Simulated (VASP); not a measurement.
# Ru9CO in VASP: further runs

Runs on Ru9CO. Level: RPBE. Tasks: single point.

All numbers are computed with VASP 6.6.1; they aren't measurements. Logs are shortened: lines on timing, memory, paths and dates and some standing lists are left out, and cuts for length are marked.

### 1 The cell of the first run

The cell holds a slab with vacuum, 11 atoms: a = 4.734 Å, b = 4.734 Å, c = 24.467 Å, α = 90.00°, β = 90.00°, γ = 120.00°.

### 2 Single point, RPBE

INCAR

```
SYSTEM = Ru9CO
  PREC = Accurate
  ENCUT = 520
  EDIFF = 1E-6
  ISMEAR = 0
  SIGMA = 0.1
  LREAL = .False.
  LASPH = .True.
  NELM = 80
  ALGO = Normal
  ISIF = 2
  LWAVE = .False.
  LCHARG = .True.
  LDIPOL = .True.
  IDIPOL = 3
  DIPOL = 0.5 0.5 0.467
  GGA = RP
  LELF = .True.
  LVHAR = .True.
  LVACPOTAV = .True.
  NBANDS = 79
```

KPOINTS

```
Automatic mesh
0
Gamma
  6 6 1
  0 0 0
```

POSCAR

```
Ru9CO
1.0
    4.7342022813      0.0000000000      0.0000000000
   -2.3671011406      4.0999394423      0.0000000000
    0.0000000000      0.0000000000     24.4665232768
Ru C O
9 1 1
Direct
    0.3333333333      0.3333333333      0.3474134802
    0.6666666667      0.0000000000      0.3474134802
    0.0000000000      0.6666666667      0.3474134802
    0.6682594155      0.6682594155      0.4322758599
   -0.0015927488      0.3333333333      0.4322758599
    0.3333333333     -0.0015927488      0.4322758599
    0.3333333333      0.3333333333      0.5217768023
    0.6666666667      0.0000000000      0.5169934317
    0.0000000000      0.6666666667      0.5169934317
    0.3333333333      0.3333333333      0.5997755974
    0.3333333333      0.3333333333      0.6472743002
```

Potentials or basis: VASP PAW PBE potentials, release 64 (Ru_pv, C, O).

The run is started by

```console
cat potpaw_PBE.64/Ru_pv/POTCAR potpaw_PBE.64/C/POTCAR potpaw_PBE.64/O/POTCAR > POTCAR
mpirun -np 1 vasp_std > vasp.out
```

OUTCAR:

```text
SYSTEM = Ru9CO
   PREC = Accurate
   ENCUT = 520
   EDIFF = 1E-6
   ISMEAR = 0
   LREAL = .False.
   LASPH = .True.
   NELM = 80
   ISIF = 2
   GGA = RP

 ion  position               nearest neighbor table
   1  0.333  0.333  0.347-   5 2.61   6 2.61   4 2.61   2 2.73   3 2.73   3 2.73   2 2.73   3 2.73
                             2 2.73
   2  0.667  0.000  0.347-   4 2.61   5 2.61   6 2.61   3 2.73   1 2.73   1 2.73   3 2.73   1 2.73
                             3 2.73
   3  0.000  0.667  0.347-   4 2.61   6 2.61   5 2.61   2 2.73   1 2.73   1 2.73   2 2.73   1 2.73
                             2 2.73
   4  0.668  0.668  0.432-   9 2.60   8 2.60   3 2.61   2 2.61   1 2.61   7 2.70   6 2.73   5 2.73
                             6 2.73   5 2.73   5 2.75   6 2.75
   5  0.998  0.333  0.432-   8 2.60   9 2.60   2 2.61   3 2.61   1 2.61   7 2.70   4 2.73   4 2.73
                             6 2.73   6 2.73   6 2.75   4 2.75
   6  0.333  0.998  0.432-   9 2.60   8 2.60   3 2.61   2 2.61   1 2.61   7 2.70   4 2.73   4 2.73
                             5 2.73   5 2.73   5 2.75   4 2.75
   7  0.333  0.333  0.522-  10 1.91   5 2.70   6 2.70   4 2.70   8 2.74   9 2.74   9 2.74   8 2.74
                             9 2.74   8 2.74
   8  0.667  0.000  0.517-   4 2.60   5 2.60   6 2.60   9 2.73   9 2.73   9 2.73   7 2.74   7 2.74
                             7 2.74
   9  0.000  0.667  0.517-   4 2.60   6 2.60   5 2.60   8 2.73   8 2.73   8 2.73   7 2.74   7 2.74
                             7 2.74
  10  0.333  0.333  0.600-  11 1.16   7 1.91
  11  0.333  0.333  0.647-  10 1.16

  LATTYP: Found a hexagonal cell.
 ALAT       =     4.7342022813
 C/A-ratio  =     5.1680350401

  Lattice vectors:

 A1 = (   4.7342022813,   0.0000000000,   0.0000000000)
 A2 = (  -2.3671011406,   4.0999394423,   0.0000000000)
 A3 = (   0.0000000000,   0.0000000000,  24.4665232768)

Analysis of symmetry for initial positions (statically):
=====================================================================
 Subroutine PRICEL returns:
 Original cell was already a primitive cell.

 Routine SETGRP: Setting up the symmetry group for a
 hexagonal supercell.

 Subroutine GETGRP returns: Found  6 space group operations
 (whereof  2 operations were pure point group operations)
 out of a pool of 24 trial point group operations.

The static configuration has the point symmetry C_1h.
 The point group associated with its full space group is C_3v.

Analysis of symmetry for dynamics (positions and initial velocities):
=====================================================================
 Subroutine PRICEL returns:
 Original cell was already a primitive cell.

 Routine SETGRP: Setting up the symmetry group for a
 hexagonal supercell.

 Subroutine GETGRP returns: Found  6 space group operations
 (whereof  2 operations were pure point group operations)
 out of a pool of 24 trial point group operations.

The dynamic configuration has the point symmetry C_1h.
 The point group associated with its full space group is C_3v.

 Subroutine INISYM returns: Found  6 space group operations
 (whereof  2 operations are pure point group operations),
 and found     1 'primitive' translations

----------------------------------------------------------------------------------------

                                     Primitive cell

  volume of cell :     474.8938

  direct lattice vectors                    reciprocal lattice vectors
     4.734202281  0.000000000  0.000000000     0.211228828  0.121953021  0.000000000
    -2.367101141  4.099939442  0.000000000     0.000000000  0.243906042  0.000000000
     0.000000000  0.000000000 24.466523277     0.000000000  0.000000000  0.040872174

  length of vectors
     4.734202281  4.734202281 24.466523277     0.243906042  0.243906042  0.040872174

  position of ions in fractional coordinates (direct lattice)
     0.333333333  0.333333333  0.347413480
     0.666666667  0.000000000  0.347413480
     0.000000000  0.666666667  0.347413480
     0.668259416  0.668259416  0.432275860
     0.998407251  0.333333333  0.432275860
     0.333333333  0.998407251  0.432275860
     0.333333333  0.333333333  0.521776802
     0.666666667  0.000000000  0.516993432
     0.000000000  0.666666667  0.516993432
     0.333333333  0.333333333  0.599775597
     0.333333333  0.333333333  0.647274300

  ion indices of the primitive-cell ions
   primitive index   ion index
                 1           1
                 2           2
                 3           3
                 4           4
                 5           5
                 6           6
                 7           7
                 8           8
                 9           9
                10          10
                11          11

----------------------------------------------------------------------------------------

 KPOINTS: Automatic mesh

Automatic generation of k-mesh.
 Grid dimensions read from file:
 generate k-points for:    6    6    1

 Generating k-lattice:

  Cartesian coordinates                     Fractional coordinates (reciprocal lattice)
     0.035204805  0.020325503  0.000000000     0.166666667  0.000000000  0.000000000
     0.000000000  0.040651007  0.000000000     0.000000000  0.166666667  0.000000000
     0.000000000  0.000000000  0.040872174     0.000000000  0.000000000  1.000000000

  Length of vectors
     0.040651007  0.040651007  0.040872174

  Shift w.r.t. Gamma in fractional coordinates (k-lattice)
     0.000000000  0.000000000  0.000000000

 Subroutine IBZKPT returns following result:
 ===========================================

 Found      7 irreducible k-points:

 Following reciprocal coordinates:
            Coordinates               Weight
  0.000000  0.000000  0.000000      1.000000
  0.166667  0.000000  0.000000      6.000000
  0.333333  0.000000  0.000000      6.000000
  0.500000  0.000000  0.000000      3.000000
  0.166667  0.166667  0.000000      6.000000
  0.333333  0.166667  0.000000     12.000000
  0.333333  0.333333  0.000000      2.000000
   k-points           NKPTS =      7   k-points in BZ     NKDIM =      7   number of bands    NBANDS=     79
   number of dos      NEDOS =    301   number of ions     NIONS =     11
   total plane-waves  NPLWV = 248832
   dimension x,y,z NGX =    36 NGY =   36 NGZ =  192
   dimension x,y,z NGXF=    72 NGYF=   72 NGZF=  384
   ions per type =               9   1   1
   NGX,Y,Z   is equivalent  to a cutoff of  12.64, 12.64, 13.05 a.u.
   NGXF,Y,Z  is equivalent  to a cutoff of  25.28, 25.28, 26.09 a.u.
 SYSTEM =  Ru9CO
   PREC   = accura    normal or accurate (medium, high low for compatibility)
   ISTART =      0    job   : 0-new  1-cont  2-samecut
   ICHARG =      2    charge: 1-file 2-atom 10-const
   ISPIN  =      1    spin polarized calculation?
   LNONCOLLINEAR =      F non collinear calculations
   LSORBIT =      F    spin-orbit coupling
   LASPH  =      T    aspherical Exc in radial PAW
   ENCUT  =  520.0 eV  38.22 Ry    6.18 a.u.   8.80  8.80 45.49*2*pi/ulx,y,z
   NELM   =     80;   NELMIN=  2; NELMDL= -5     # of ELM steps
   EDIFF  = 0.1E-05   stopping-criterion for ELM
   LREAL  =      F    real-space projection
   EDIFFG = 0.1E-04   stopping-criterion for IOM
   NSW    =      0    number of steps for IOM
   IBRION =     -1    ionic relax: 0-MD 1-quasi-New 2-CG
   NFREE  =      0    steps in history (QN), initial steepest desc. (CG)
   ISIF   =      2    stress and relaxation
   ISYM   =      2    0-nonsym 1-usesym 2-fastsym
   POTIM  = 0.5000    time-step for ionic-motion
   TEBEG  =    0.0;   TEEND  =   0.0 temperature during run
   PSTRESS=    0.0 pullay stress
   NELECT =     136.0000    total number of electrons
   NUPDOWN=      -1.0000    fix difference up-down
   EMIN   =  10.00;   EMAX   =-10.00  energy-range for DOS
   EFERMI =   0.00;   METHOD = LEGACY
   ISMEAR =     0;   SIGMA  =   0.10  broadening in eV -4-tet -1-fermi 0-gaus
   EFERMI_NEDOS =   21; number of points for ismear=-14 and -15
   IALGO  =     38    algorithm
   IMIX   =      4    mixing-type and parameters
     AMIX     =   0.40;   BMIX     =  1.00
     AMIX_MAG =   1.60;   BMIX_MAG =  1.00
  volume/ion in A,a.u.               =      43.17       291.34
  Fermi-wavevector in a.u.,A,eV,Ry     =   1.079085  2.039175 15.842954  1.164424
  Thomas-Fermi vector in A             =   2.215041
   LORBIT       =      0    0 simple, 1 ext, 2 COOP (PROOUT), +10 PAW based schemes
   GGA     = RP    functional components
   LHFCALC =     F    Hartree Fock is set to
   AEXX    =    0.0000 exact exchange contribution
   IVDW    =     0    specifies the selected vdW correction
   LEPSILON=     F    determine dielectric tensor
   LRPA    =     F    only Hartree local field effects (RPA)
 non-spin polarized calculation
 Gauss-broadening in eV      SIGMA  =   0.10
  energy-cutoff  :      520.00
  volume of cell :      474.89
 maximum number of plane-waves:     12853
 NGX is ok and might be reduce to    36
   NGX = 17   NGY = 17   NGZ = 91

 dipolmoment           0.000000      0.000000     -0.129533 electrons x Angstroem

 number of electron     136.0000028 magnetization

 dipolmoment           0.000000      0.000000      0.087578 electrons x Angstroem

 Free energy of the ion-electron system (eV)
  ---------------------------------------------------
  ext. energy  EPLUGINS =         0.00000000
  ---------------------------------------------------
  free energy    TOTEN  =       -87.66350316 eV

  energy without entropy =      -87.61342606  energy(sigma->0) =      -87.63846461

 E-fermi :  -0.1402     XC(G=0):  -4.9176

 val. band max:       -0.1435100016   @ k =   0.5000   0.0000   0.0000
 cond. band min:      -0.1285790925   @ k =   0.1667   0.1667   0.0000
 fundamental gap:      0.0149309091
 Fermi energy:        -0.1401607310

 k-point     1 :       0.0000    0.0000    0.0000
  band No.  band energies     occupation
      1     -43.7879      2.00000
      2     -43.7187      2.00000
      3     -43.6749      2.00000
      4     -43.6389      2.00000
      5     -43.6389      2.00000
      6     -43.5569      2.00000
[... 71 lines left out ...]
     78       0.8659      0.00000
     79       1.0130      0.00000

 k-point     2 :       0.1667    0.0000    0.0000
  band No.  band energies     occupation
      1     -43.7862      2.00000
      2     -43.7704      2.00000
      3     -43.7386      2.00000
      4     -43.5846      2.00000
      5     -43.5815      2.00000
      6     -43.5328      2.00000
[... 71 lines left out ...]
     78       1.1794      0.00000
     79       1.2720      0.00000

 k-point     3 :       0.3333    0.0000    0.0000
  band No.  band energies     occupation
      1     -43.8526      2.00000
      2     -43.7292      2.00000
      3     -43.7087      2.00000
      4     -43.6124      2.00000
      5     -43.6108      2.00000
      6     -43.4140      2.00000
[... 71 lines left out ...]
     78       1.4226      0.00000
     79       1.5152      0.00000

 k-point     4 :       0.5000    0.0000    0.0000
  band No.  band energies     occupation
      1     -43.8780      2.00000
      2     -43.6599      2.00000
      3     -43.6584      2.00000
      4     -43.6311      2.00000
      5     -43.6032      2.00000
      6     -43.5774      2.00000
[... 71 lines left out ...]
     78       1.5488      0.00000
     79       1.6495      0.00000

 k-point     5 :       0.1667    0.1667    0.0000
  band No.  band energies     occupation
      1     -43.8016      2.00000
      2     -43.7836      2.00000
      3     -43.7290      2.00000
      4     -43.6028      2.00000
      5     -43.6014      2.00000
      6     -43.4322      2.00000
[... 71 lines left out ...]
     78       1.3128      0.00000
     79       1.3807      0.00000

 k-point     6 :       0.3333    0.1667    0.0000
  band No.  band energies     occupation
      1     -43.8297      2.00000
      2     -43.7119      2.00000
      3     -43.6765      2.00000
      4     -43.6332      2.00000
      5     -43.6241      2.00000
      6     -43.5446      2.00000
[... 71 lines left out ...]
     78       1.2145      0.00000
     79       1.4103      0.00000

 k-point     7 :       0.3333    0.3333    0.0000
  band No.  band energies     occupation
      1     -43.7226      2.00000
      2     -43.7226      2.00000
      3     -43.6999      2.00000
      4     -43.6414      2.00000
      5     -43.6414      2.00000
      6     -43.6370      2.00000
[... 71 lines left out ...]
     78       0.8439      0.00000
     79       0.8439      0.00000

------------------------ aborting loop because EDIFF is reached ----------------------------------------

  FORCE on cell =-STRESS in cart. coord.  units (eV):
  Direction    XX          YY          ZZ          XY          YZ          ZX
  --------------------------------------------------------------------------------------
  -------------------------------------------------------------------------------------
  Total       -5.7716712     -5.7716712      0.7336589     -0.0000000     -0.0000000      0.0000000
  in kB      -19.4722284    -19.4722284      2.4751884     -0.0000000     -0.0000000      0.0000000
  external PRESSURE =     -12.1564228 kB  Pullay stress =       0.0000000 kB

 VOLUME and BASIS-vectors are now :
 -----------------------------------------------------------------------------
  energy-cutoff  :      520.00
  volume of cell :      474.89
      direct lattice vectors                 reciprocal lattice vectors
     4.734202281  0.000000000  0.000000000     0.211228828  0.121953021  0.000000000
    -2.367101141  4.099939442  0.000000000     0.000000000  0.243906042  0.000000000
     0.000000000  0.000000000 24.466523277     0.000000000  0.000000000  0.040872174

 POSITION                                       TOTAL-FORCE (eV/Angst)
 -----------------------------------------------------------------------------------
      0.78903      1.36665      8.50000        -0.000000      0.000000      0.149893
      3.15613      0.00000      8.50000        -0.000000      0.000000     -0.085050
     -1.57807      2.73329      8.50000        -0.000000      0.000000     -0.085050
      1.58184      2.73982     10.57629        -0.006226     -0.010784      0.008392
      3.93763      1.36665     10.57629         0.012452      0.000000      0.008392
     -0.78526      4.09341     10.57629        -0.006226      0.010784      0.008392
      0.78903      1.36665     12.76606        -0.000000      0.000000      0.027260
      3.15613      0.00000     12.64903        -0.000000      0.000000      0.001547
     -1.57807      2.73329     12.64903        -0.000000      0.000000      0.001547
      0.78903      1.36665     14.67442        -0.000000      0.000000     -0.823724
      0.78903      1.36665     15.83655        -0.000000      0.000000      0.788401
 -----------------------------------------------------------------------------------
    total drift:                               -0.000001     -0.000001     -0.000839

  FREE ENERGIE OF THE ION-ELECTRON SYSTEM (eV)
  ---------------------------------------------------
  free  energy   TOTEN  =       -87.6635031569 eV

  energy  without entropy=      -87.6134260596  energy(sigma->0) =      -87.63846461

 vacuum level on the upper side and lower side of the slab         5.544         4.727
```

Wall time 19 min (1 thread of Intel Xeon 8259CL, shared host); peak memory 0.68 GiB.

What came out:

```yaml
Free_energy: -87.6635 eV
Largest_force: 0.824 eV/Å
Band_gap_on_the_k_mesh: zero (bands 68 and 69 overlap by 0.43 eV)
```

Forces on the atoms (eV/Å):
```
Ru   0.000  0.000  0.150
Ru   0.000  0.000 -0.085
Ru   0.000  0.000 -0.085
Ru  -0.006 -0.011  0.008
Ru   0.012  0.000  0.008
Ru  -0.006  0.011  0.008
Ru   0.000  0.000  0.027
Ru   0.000  0.000  0.002
Ru   0.000  0.000  0.002
C    0.000  0.000 -0.824
O    0.000  0.000  0.788
```

Caveat: the PAW data sets were made with another functional, which shifts forces and pressure a little.

(Continued in part 2 of 2.)

The gap in the log of VASP goes by the Fermi energy; the results here count the filled bands.